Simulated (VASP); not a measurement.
# K2TiF6 (P-3m1) in VASP: notebook

Runs on K2TiF6. Level: r2SCAN. Tasks: single point.

All numbers are computed with VASP 6.6.1; they aren't measurements. Logs are shortened: lines on timing, memory, paths and dates and some standing lists are left out, and cuts for length are marked.

## (1) The cell of the first run

It takes space group P-3m1 (No. 164, trigonal). The conventional cell has a = 5.488 Å, b = 5.488 Å, c = 4.371 Å, α = 90.00°, β = 90.00°, γ = 120.00°. K (site symmetry 3m) has 12 F at 2.64 to 2.80 Å and 3 Ti at 3.41 Å within 3.5 Å. Ti (site symmetry -3m) has 6 F at 1.86 Å within 2.5 Å. Within 2.9 Å of F (site symmetry m) lie 1 Ti at 1.86 Å and 8 F at 2.57 to 2.80 Å and 4 K at 2.64 to 2.80 Å.

## (2) Single point, r2SCAN (12.67 Å³/atom)

Contents of POSCAR:

```
K2TiF6
1.0
    5.4882519090      0.0000000000      0.0000000000
   -2.7441259545      4.7529655756      0.0000000000
    0.0000000000      0.0000000000      4.3706398504
K Ti F
2 1 6
Direct
    0.3333333333      0.6666666667      0.7125620278
    0.6666666667      0.3333333333      0.2874379722
    0.0000000000      0.0000000000      0.0000000000
    0.1629850270      0.8370149730      0.2352378130
    0.1629850270      0.3259700540      0.2352378130
    0.6740299460      0.8370149730      0.2352378130
    0.8370149730      0.1629850270      0.7647621870
    0.3259700540      0.1629850270      0.7647621870
    0.8370149730      0.6740299460      0.7647621870
```

Contents of INCAR.step1:

```
  ALGO = Normal
  EDIFF = 1E-4
  ENCUT = 520
  GGA = PE
  ISMEAR = 0
  LASPH = T
  LCHARG = F
  LREAL = F
  LWAVE = T
  NBANDS = 46
  NELM = 100
  PREC = Accurate
  SIGMA = 0.02
```

Contents of INCAR.step2:

```
  ALGO = Normal
  EDIFF = 1E-6
  ENCUT = 520
  ISIF = 2
  ISMEAR = 0
  ISTART = 1
  LASPH = T
  LCHARG = F
  LMIXTAU = T
  LREAL = F
  LWAVE = F
  METAGGA = R2SCAN
  NBANDS = 46
  NELM = 100
  PREC = Accurate
  SIGMA = 0.02
```

Contents of KPOINTS:

```
k-points
0
Gamma
  6 6 6
```

Potentials or basis: VASP PAW PBE potentials, release 64 (K_sv, Ti_sv, F).

Command:

```
cat potpaw_PBE.64/K_sv/POTCAR potpaw_PBE.64/Ti_sv/POTCAR potpaw_PBE.64/F/POTCAR > POTCAR
cp INCAR.step1 INCAR
mpirun -np 1 vasp_std > vasp.out
cp INCAR.step2 INCAR
mpirun -np 1 vasp_std > vasp.out
```

OUTCAR:

```text
EDIFF = 1E-6
   ENCUT = 520
   ISIF = 2
   ISMEAR = 0
   ISTART = 1
   LASPH = T
   LREAL = F
   METAGGA = R2SCAN
   NELM = 100
   PREC = Accurate

 ion  position               nearest neighbor table
   1  0.333  0.667  0.713-   4 2.64   6 2.64   5 2.64   9 2.75   8 2.75   7 2.75   7 2.75   9 2.75
                             8 2.75   4 2.80   6 2.80   5 2.80   2 3.67   2 3.67   2 3.67
   2  0.667  0.333  0.287-   7 2.64   8 2.64   9 2.64   5 2.75   6 2.75   4 2.75   4 2.75   5 2.75
                             6 2.75   7 2.80   8 2.80   9 2.80   1 3.67   1 3.67   1 3.67
   3  0.000  0.000  0.000-   4 1.86   7 1.86   6 1.86   8 1.86   5 1.86   9 1.86
   4  0.163  0.837  0.235-   3 1.86   1 2.64   2 2.75   2 2.75   1 2.80
   5  0.163  0.326  0.235-   3 1.86   1 2.64   2 2.75   2 2.75   1 2.80
   6  0.674  0.837  0.235-   3 1.86   1 2.64   2 2.75   2 2.75   1 2.80
   7  0.837  0.163  0.765-   3 1.86   2 2.64   1 2.75   1 2.75   2 2.80
   8  0.326  0.163  0.765-   3 1.86   2 2.64   1 2.75   1 2.75   2 2.80
   9  0.837  0.674  0.765-   3 1.86   2 2.64   1 2.75   1 2.75   2 2.80

  LATTYP: Found a hexagonal cell.
 ALAT       =     5.4882519090
 C/A-ratio  =     0.7963628352

  Lattice vectors:

 A1 = (   5.4882519090,   0.0000000000,   0.0000000000)
 A2 = (  -2.7441259545,   4.7529655756,   0.0000000000)
 A3 = (   0.0000000000,   0.0000000000,   4.3706398504)

Analysis of symmetry for initial positions (statically):
=====================================================================
 Subroutine PRICEL returns:
 Original cell was already a primitive cell.

 Routine SETGRP: Setting up the symmetry group for a
 hexagonal supercell.

 Subroutine GETGRP returns: Found 12 space group operations
 (whereof 12 operations were pure point group operations)
 out of a pool of 24 trial point group operations.

The static configuration has the point symmetry D_3d.

Analysis of symmetry for dynamics (positions and initial velocities):
=====================================================================
 Subroutine PRICEL returns:
 Original cell was already a primitive cell.

 Routine SETGRP: Setting up the symmetry group for a
 hexagonal supercell.

 Subroutine GETGRP returns: Found 12 space group operations
 (whereof 12 operations were pure point group operations)
 out of a pool of 24 trial point group operations.

The dynamic configuration has the point symmetry D_3d.

 Subroutine INISYM returns: Found 12 space group operations
 (whereof 12 operations are pure point group operations),
 and found     1 'primitive' translations

----------------------------------------------------------------------------------------

                                     Primitive cell

  volume of cell :     114.0102

  direct lattice vectors                    reciprocal lattice vectors
     5.488251909  0.000000000  0.000000000     0.182207380  0.105197480  0.000000000
    -2.744125954  4.752965576  0.000000000     0.000000000  0.210394960  0.000000000
     0.000000000  0.000000000  4.370639850     0.000000000  0.000000000  0.228799451

  length of vectors
     5.488251909  5.488251909  4.370639850     0.210394960  0.210394960  0.228799451

  position of ions in fractional coordinates (direct lattice)
     0.333333333  0.666666667  0.712562028
     0.666666667  0.333333333  0.287437972
     0.000000000  0.000000000  0.000000000
     0.162985027  0.837014973  0.235237813
     0.162985027  0.325970054  0.235237813
     0.674029946  0.837014973  0.235237813
     0.837014973  0.162985027  0.764762187
     0.325970054  0.162985027  0.764762187
     0.837014973  0.674029946  0.764762187

  ion indices of the primitive-cell ions
   primitive index   ion index
                 1           1
                 2           2
                 3           3
                 4           4
                 5           5
                 6           6
                 7           7
                 8           8
                 9           9

----------------------------------------------------------------------------------------

 KPOINTS: k-points

Automatic generation of k-mesh.
 Grid dimensions read from file:
 generate k-points for:    6    6    6

 Generating k-lattice:

  Cartesian coordinates                     Fractional coordinates (reciprocal lattice)
     0.030367897  0.017532913  0.000000000     0.166666667  0.000000000  0.000000000
     0.000000000  0.035065827  0.000000000     0.000000000  0.166666667  0.000000000
     0.000000000  0.000000000  0.038133242     0.000000000  0.000000000  0.166666667

  Length of vectors
     0.035065827  0.035065827  0.038133242

  Shift w.r.t. Gamma in fractional coordinates (k-lattice)
     0.000000000  0.000000000  0.000000000

 Subroutine IBZKPT returns following result:
 ===========================================

 Found     34 irreducible k-points:

 Following reciprocal coordinates:
            Coordinates               Weight
[... 32 lines left out ...]
   IBRION =     -1    ionic relax: 0-MD 1-quasi-New 2-CG
   NFREE  =      0    steps in history (QN), initial steepest desc. (CG)
   ISIF   =      2    stress and relaxation
   ISYM   =      2    0-nonsym 1-usesym 2-fastsym
   POTIM  = 0.5000    time-step for ionic-motion
   TEBEG  =    0.0;   TEEND  =   0.0 temperature during run
   PSTRESS=    0.0 pullay stress
   NELECT =      72.0000    total number of electrons
   NUPDOWN=      -1.0000    fix difference up-down
   EMIN   =  10.00;   EMAX   =-10.00  energy-range for DOS
   EFERMI =   0.00;   METHOD = LEGACY
   ISMEAR =     0;   SIGMA  =   0.02  broadening in eV -4-tet -1-fermi 0-gaus
   EFERMI_NEDOS =   21; number of points for ismear=-14 and -15
   IALGO  =     38    algorithm
   IMIX   =      4    mixing-type and parameters
     AMIX     =   0.40;   BMIX     =  1.00
     AMIX_MAG =   1.60;   BMIX_MAG =  1.00
  volume/ion in A,a.u.               =      12.67        85.49
  Fermi-wavevector in a.u.,A,eV,Ry     =   1.404552  2.654218 26.841107  1.972766
  Thomas-Fermi vector in A             =   2.527102
   LORBIT       =      0    0 simple, 1 ext, 2 COOP (PROOUT), +10 PAW based schemes
   METAGGA = R2SCAN    functional components
   LHFCALC =     F    Hartree Fock is set to
   AEXX    =    0.0000 exact exchange contribution
   IVDW    =     0    specifies the selected vdW correction
   LEPSILON=     F    determine dielectric tensor
   LRPA    =     F    only Hartree local field effects (RPA)
 non-spin polarized calculation
 Gauss-broadening in eV      SIGMA  =   0.02
  energy-cutoff  :      520.00
  volume of cell :      114.01
 maximum number of plane-waves:      3105
 NGX is ok and might be reduce to    42
   NGX = 21   NGY = 21   NGZ = 17

 number of electron      71.9999993 magnetization

 Free energy of the ion-electron system (eV)
  ---------------------------------------------------
  ext. energy  EPLUGINS =         0.00000000
  ---------------------------------------------------
  free energy    TOTEN  =       -74.98284703 eV

  energy without entropy =      -74.98284703  energy(sigma->0) =      -74.98284703

 E-fermi :  -1.9508     XC(G=0): -10.5984

 val. band max:       -2.0380967387   @ k =   0.0000   0.0000   0.0000
 cond. band min:       3.4854277612   @ k =   0.0000   0.0000   0.0000
 fundamental gap:      5.5235244998
 Fermi energy:        -1.9508269909

 k-point     1 :       0.0000    0.0000    0.0000
  band No.  band energies     occupation
      1     -59.2876      2.00000
      2     -34.6433      2.00000
      3     -34.6432      2.00000
      4     -34.5880      2.00000
      5     -28.0611      2.00000
      6     -27.9504      2.00000
[... 38 lines left out ...]
     45      10.9282      0.00000
     46      11.2220      0.00000

 k-point     2 :       0.1667   -0.0000    0.0000
  band No.  band energies     occupation
      1     -59.2876      2.00000
      2     -34.6436      2.00000
      3     -34.6433      2.00000
      4     -34.5879      2.00000
      5     -28.0517      2.00000
      6     -27.9552      2.00000
[... 1070 lines left out ...]
 k-point    24 :       0.1667    0.1667    0.3333
  band No.  band energies     occupation
      1     -59.2875      2.00000
      2     -34.6429      2.00000
      3     -34.6424      2.00000
      4     -34.5922      2.00000
      5     -28.0094      2.00000
      6     -27.9674      2.00000
[... 38 lines left out ...]
     45      10.9766      0.00000
     46      11.1457      0.00000

 [... further k-points ...]

------------------------ aborting loop because EDIFF is reached ----------------------------------------

  FORCE on cell =-STRESS in cart. coord.  units (eV):
  Direction    XX          YY          ZZ          XY          YZ          ZX
  --------------------------------------------------------------------------------------
  -------------------------------------------------------------------------------------
  Total        4.9619373      4.9619373      4.7928272     -0.0000000      0.0000000     -0.0000000
  in kB       69.7297528     69.7297528     67.3532606     -0.0000000      0.0000000     -0.0000000
  external PRESSURE =      68.9375887 kB  Pullay stress =       0.0000000 kB

 VOLUME and BASIS-vectors are now :
 -----------------------------------------------------------------------------
  energy-cutoff  :      520.00
  volume of cell :      114.01
      direct lattice vectors                 reciprocal lattice vectors
     5.488251909  0.000000000  0.000000000     0.182207380  0.105197480  0.000000000
    -2.744125954  4.752965576  0.000000000     0.000000000  0.210394960  0.000000000
     0.000000000  0.000000000  4.370639850     0.000000000  0.000000000  0.228799451

 POSITION                                       TOTAL-FORCE (eV/Angst)
 -----------------------------------------------------------------------------------
     -0.00000      3.16864      3.11435         0.000000      0.000000     -0.007820
      2.74413      1.58432      1.25629         0.000000      0.000000      0.007820
      0.00000      0.00000      0.00000         0.000000      0.000000     -0.000000
     -1.40237      3.97830      1.02814         0.109139     -0.063012      0.091380
     -0.00000      1.54932      1.02814         0.000000      0.126023      0.091380
      1.40237      3.97830      1.02814        -0.109139     -0.063012      0.091380
      4.14650      0.77466      3.34250        -0.109139      0.063012     -0.091380
      1.34175      0.77466      3.34250         0.109139      0.063012     -0.091380
      2.74413      3.20364      3.34250         0.000000     -0.126023     -0.091380
 -----------------------------------------------------------------------------------
    total drift:                               -0.000000     -0.000000      0.000000

  FREE ENERGIE OF THE ION-ELECTRON SYSTEM (eV)
  ---------------------------------------------------
  free  energy   TOTEN  =       -74.9828470308 eV

  energy  without entropy=      -74.9828470308  energy(sigma->0) =      -74.98284703
```

Wall time 12 min (1 thread of Intel Xeon Platinum 8259CL at 2.50GHz (Skylake/Cascade Lake), shared host); peak memory 0.35 GiB.

Results:

```
Free energy            : -74.9828 eV
Pressure               : 6.9 GPa
Largest force          : 0.156 eV/Å
Band gap on the k mesh : 5.52 eV
```

Forces in eV/Å, atoms in the order of the input:
```
K    0.000  0.000 -0.008
K    0.000  0.000  0.008
Ti   0.000  0.000  0.000
F    0.109 -0.063  0.091
F    0.000  0.126  0.091
F   -0.109 -0.063  0.091
F   -0.109  0.063 -0.091
F    0.109  0.063 -0.091
F    0.000 -0.126 -0.091
```

Stress tensor (GPa, compression positive):
```
6.97 0.00 0.00
0.00 6.97 0.00
0.00 0.00 6.74
```

Caveat: the cell stands under pressure; the PAW data sets were made with another functional, which shifts forces and pressure a little.

## (3) Single point, r2SCAN (13.10 Å³/atom)

This run uses another cell than the first one, of 13.10 Å³/atom.

Contents of POSCAR:

```
K2TiF6
1.0
    5.5432190426      0.0000000000      0.0000000000
   -2.7716095213      4.8005685096      0.0000000000
    0.0000000000      0.0000000000      4.4304489335
K Ti F
2 1 6
Direct
    0.3333333333      0.6666666667      0.7089447141
    0.6666666667      0.3333333333      0.2910552859
    0.0000000000      0.0000000000      0.0000000000
    0.1616436564      0.8383563436      0.2328683507
    0.1616436564      0.3232873129      0.2328683507
    0.6767126871      0.8383563436      0.2328683507
    0.8383563436      0.1616436564      0.7671316493
    0.3232873129      0.1616436564      0.7671316493
    0.8383563436      0.6767126871      0.7671316493
```

Contents of INCAR.step1:

```
ALGO = Normal ; EDIFF = 1E-4
ENCUT = 520 ; GGA = PE
ISMEAR = 0 ; LASPH = True
LCHARG = False ; LREAL = False
LWAVE = True ; NBANDS = 46
NELM = 100 ; PREC = Accurate
SIGMA = 0.02
```

Contents of INCAR.step2:

```
ALGO = Normal ; EDIFF = 1E-6
ENCUT = 520 ; ISIF = 2
ISMEAR = 0 ; ISTART = 1
LASPH = True ; LCHARG = False
LMIXTAU = True ; LREAL = False
LWAVE = False ; METAGGA = R2SCAN
NBANDS = 46 ; NELM = 100
PREC = Accurate ; SIGMA = 0.02
```

KPOINTS is that of step 2.

Potentials or basis: VASP PAW PBE potentials, release 64 (K_sv, Ti_sv, F).

Command:

```
cat potpaw_PBE.64/K_sv/POTCAR potpaw_PBE.64/Ti_sv/POTCAR potpaw_PBE.64/F/POTCAR > POTCAR
cp INCAR.step1 INCAR
mpirun -np 1 vasp_std > vasp.out
cp INCAR.step2 INCAR
mpirun -np 1 vasp_std > vasp.out
```

Run time: 15 min. Hardware: 1 thread of Intel Xeon Platinum 8259CL at 2.50GHz (Skylake/Cascade Lake), shared host; peak memory 0.34 GiB.

It converged, with:

- Free energy: -75.1182 eV
- Pressure: 4.7 GPa
- Largest force: 0.153 eV/Å
- Band gap on the k mesh: 5.51 eV

Forces on the atoms (eV/Å):
```
K    0.000  0.000 -0.007
K    0.000  0.000  0.007
Ti   0.000  0.000  0.000
F    0.107 -0.062  0.091
F    0.000  0.123  0.091
F   -0.107 -0.062  0.091
F   -0.107  0.062 -0.091
F    0.107  0.062 -0.091
F    0.000 -0.123 -0.091
```

Stress tensor (GPa, compression positive):
```
4.81 0.00 0.00
0.00 4.81 0.00
0.00 0.00 4.59
```

Levels at points of the mesh, in eV from the valence-band top:
| k point | band 32 | band 33 | band 34 | band 35 | band 36 | band 37 | band 38 | band 39 | band 40 | band 41 |
| --- | --- | --- | --- | --- | --- | --- | --- | --- | --- | --- |
| (0.00, 0.00, 0.00) | -0.31 | -0.14 | -0.14 | -0.14 | 0.00 | 5.51 | 5.58 | 5.58 | 8.45 | 8.45 |
| (0.50, 0.00, 0.00) | -0.43 | -0.41 | -0.33 | -0.14 | -0.11 | 5.55 | 5.65 | 5.72 | 8.16 | 8.46 |
| (0.00, 0.00, 0.50) | -0.35 | -0.35 | -0.24 | -0.07 | -0.07 | 5.57 | 5.57 | 5.59 | 8.40 | 8.40 |
| (0.50, 0.00, 0.50) | -0.44 | -0.43 | -0.36 | -0.23 | -0.07 | 5.55 | 5.66 | 5.71 | 8.14 | 8.40 |

Caveat: the cell stands under pressure; the PAW data sets were made with another functional, which shifts forces and pressure a little. A k mesh can miss the band edges.

## (4) Single point, r2SCAN (13.53 Å³/atom)

This run uses another cell than the first one, of 13.53 Å³/atom.

Contents of POSCAR:

```
K2TiF6
1.0
    5.5963395504      0.0000000000      0.0000000000
   -2.7981697752      4.8465722189      0.0000000000
    0.0000000000      0.0000000000      4.4900395166
K Ti F
2 1 6
Direct
    0.3333333333      0.6666666667      0.7055095317
    0.6666666667      0.3333333333      0.2944904683
    0.0000000000      0.0000000000      0.0000000000
    0.1603037148      0.8396962852      0.2305945828
    0.1603037148      0.3206074295      0.2305945828
    0.6793925705      0.8396962852      0.2305945828
    0.8396962852      0.1603037148      0.7694054172
    0.3206074295      0.1603037148      0.7694054172
    0.8396962852      0.6793925705      0.7694054172
```

Contents of INCAR.step1:

```
SYSTEM = K2TiF6
PREC     = Accurate       ! precision mode
ENCUT    = 520            ! plane-wave cutoff, eV
ISMEAR   = 0              ! smearing method
SIGMA    = 0.02           ! smearing width, eV
LREAL    = .False.        ! projectors in reciprocal space
LASPH    = .True.         ! aspherical terms in the spheres
NELM     = 60             ! most SCF steps
NBANDS   = 46             ! bands
GGA      = PE             ! functional
ALGO     = Normal         ! electronic algorithm
EDIFF    = 1E-4           ! SCF threshold, eV
LWAVE    = .True.         ! write WAVECAR
LCHARG   = .False.        ! write CHGCAR
```

Contents of INCAR.step2:

```
SYSTEM = K2TiF6
PREC     = Accurate       ! precision mode
ENCUT    = 520            ! plane-wave cutoff, eV
EDIFF    = 1E-6           ! SCF threshold, eV
ISMEAR   = 0              ! smearing method
SIGMA    = 0.02           ! smearing width, eV
LREAL    = .False.        ! projectors in reciprocal space
LASPH    = .True.         ! aspherical terms in the spheres
NELM     = 60             ! most SCF steps
ALGO     = Normal         ! electronic algorithm
ISIF     = 2              ! what is computed and relaxed
LWAVE    = .False.        ! write WAVECAR
LCHARG   = .False.        ! write CHGCAR
METAGGA  = R2SCAN         ! meta-GGA
LMIXTAU  = .True.       
NBANDS   = 46             ! bands
ISTART   = 1
```

Contents of KPOINTS:

```
Automatic mesh
0
Gamma
  6 6 6
  0 0 0
```

Command:

```
cat potpaw_PBE.64/K_sv/POTCAR potpaw_PBE.64/Ti_sv/POTCAR potpaw_PBE.64/F/POTCAR > POTCAR
cp INCAR.step1 INCAR
mpirun -np 1 vasp_std > vasp.out
cp INCAR.step2 INCAR
mpirun -np 1 vasp_std > vasp.out
```

Run time: 14 min. Hardware: 1 thread of Intel Xeon Platinum 8259CL at 2.50GHz (Skylake/Cascade Lake), shared host; peak memory 0.35 GiB.

The run converged. Its results:

| Property | Result |
| --- | --- |
| Free energy | -75.2062 eV |
| Pressure | 3.0 GPa |
| Largest force | 0.152 eV/Å |
| Band gap on the k mesh | 5.50 eV |

Forces on the atoms (eV/Å):
```
K    0.000  0.000 -0.006
K    0.000  0.000  0.006
Ti   0.000  0.000  0.000
F    0.106 -0.061  0.091
F    0.000  0.122  0.091
F   -0.106 -0.061  0.091
F   -0.106  0.061 -0.091
F    0.106  0.061 -0.091
F    0.000 -0.122 -0.091
```

Stress tensor (GPa, compression positive):
```
3.05 0.00 0.00
0.00 3.05 0.00
0.00 0.00 2.84
```

Levels at points of the mesh, in eV from the valence-band top:
| k point | band 32 | band 33 | band 34 | band 35 | band 36 | band 37 | band 38 | band 39 | band 40 | band 41 |
| --- | --- | --- | --- | --- | --- | --- | --- | --- | --- | --- |
| (0.00, 0.00, 0.00) | -0.32 | -0.15 | -0.12 | -0.12 | 0.00 | 5.50 | 5.57 | 5.57 | 8.40 | 8.40 |
| (0.50, 0.00, 0.00) | -0.44 | -0.37 | -0.30 | -0.15 | -0.09 | 5.54 | 5.63 | 5.70 | 8.12 | 8.41 |
| (0.00, 0.00, 0.50) | -0.36 | -0.36 | -0.21 | -0.06 | -0.06 | 5.56 | 5.56 | 5.58 | 8.35 | 8.35 |
| (0.50, 0.00, 0.50) | -0.44 | -0.43 | -0.32 | -0.24 | -0.06 | 5.54 | 5.64 | 5.69 | 8.09 | 8.35 |

Caveat: the PAW data sets were made with another functional, which shifts forces and pressure a little. A k mesh can miss the band edges.

## (5) Summary

| cell | gap on the mesh (eV) | pressure (GPa) | largest force (eV/Å) |
| --- | --- | --- | --- |
| a = 5.488, b = 5.488, c = 4.371 Å, angles 90.0, 90.0, 120.0°, 9 atoms, atomic positions A | 5.52 | 6.9 | 0.16 |
| a = 5.543, b = 5.543, c = 4.430 Å, angles 90.0, 90.0, 120.0°, 9 atoms, atomic positions B | 5.51 | 4.7 | 0.15 |
| a = 5.596, b = 5.596, c = 4.490 Å, angles 90.0, 90.0, 120.0°, 9 atoms, atomic positions C | 5.50 | 3.0 | 0.15 |

Alike in all rows: task single point; level r2SCAN; potentials or basis VASP PAW PBE potentials, release 64 (K_sv, Ti_sv, F); no spin polarisation; k mesh 6 × 6 × 6; cutoff (eV) 520; smearing gaussian 0.02 eV.

Caveats: the PAW data sets were made with another functional, which shifts forces and pressure a little; the cell stands under pressure (at least some runs).

Absolute energies hang on the potentials; compare differences alone.
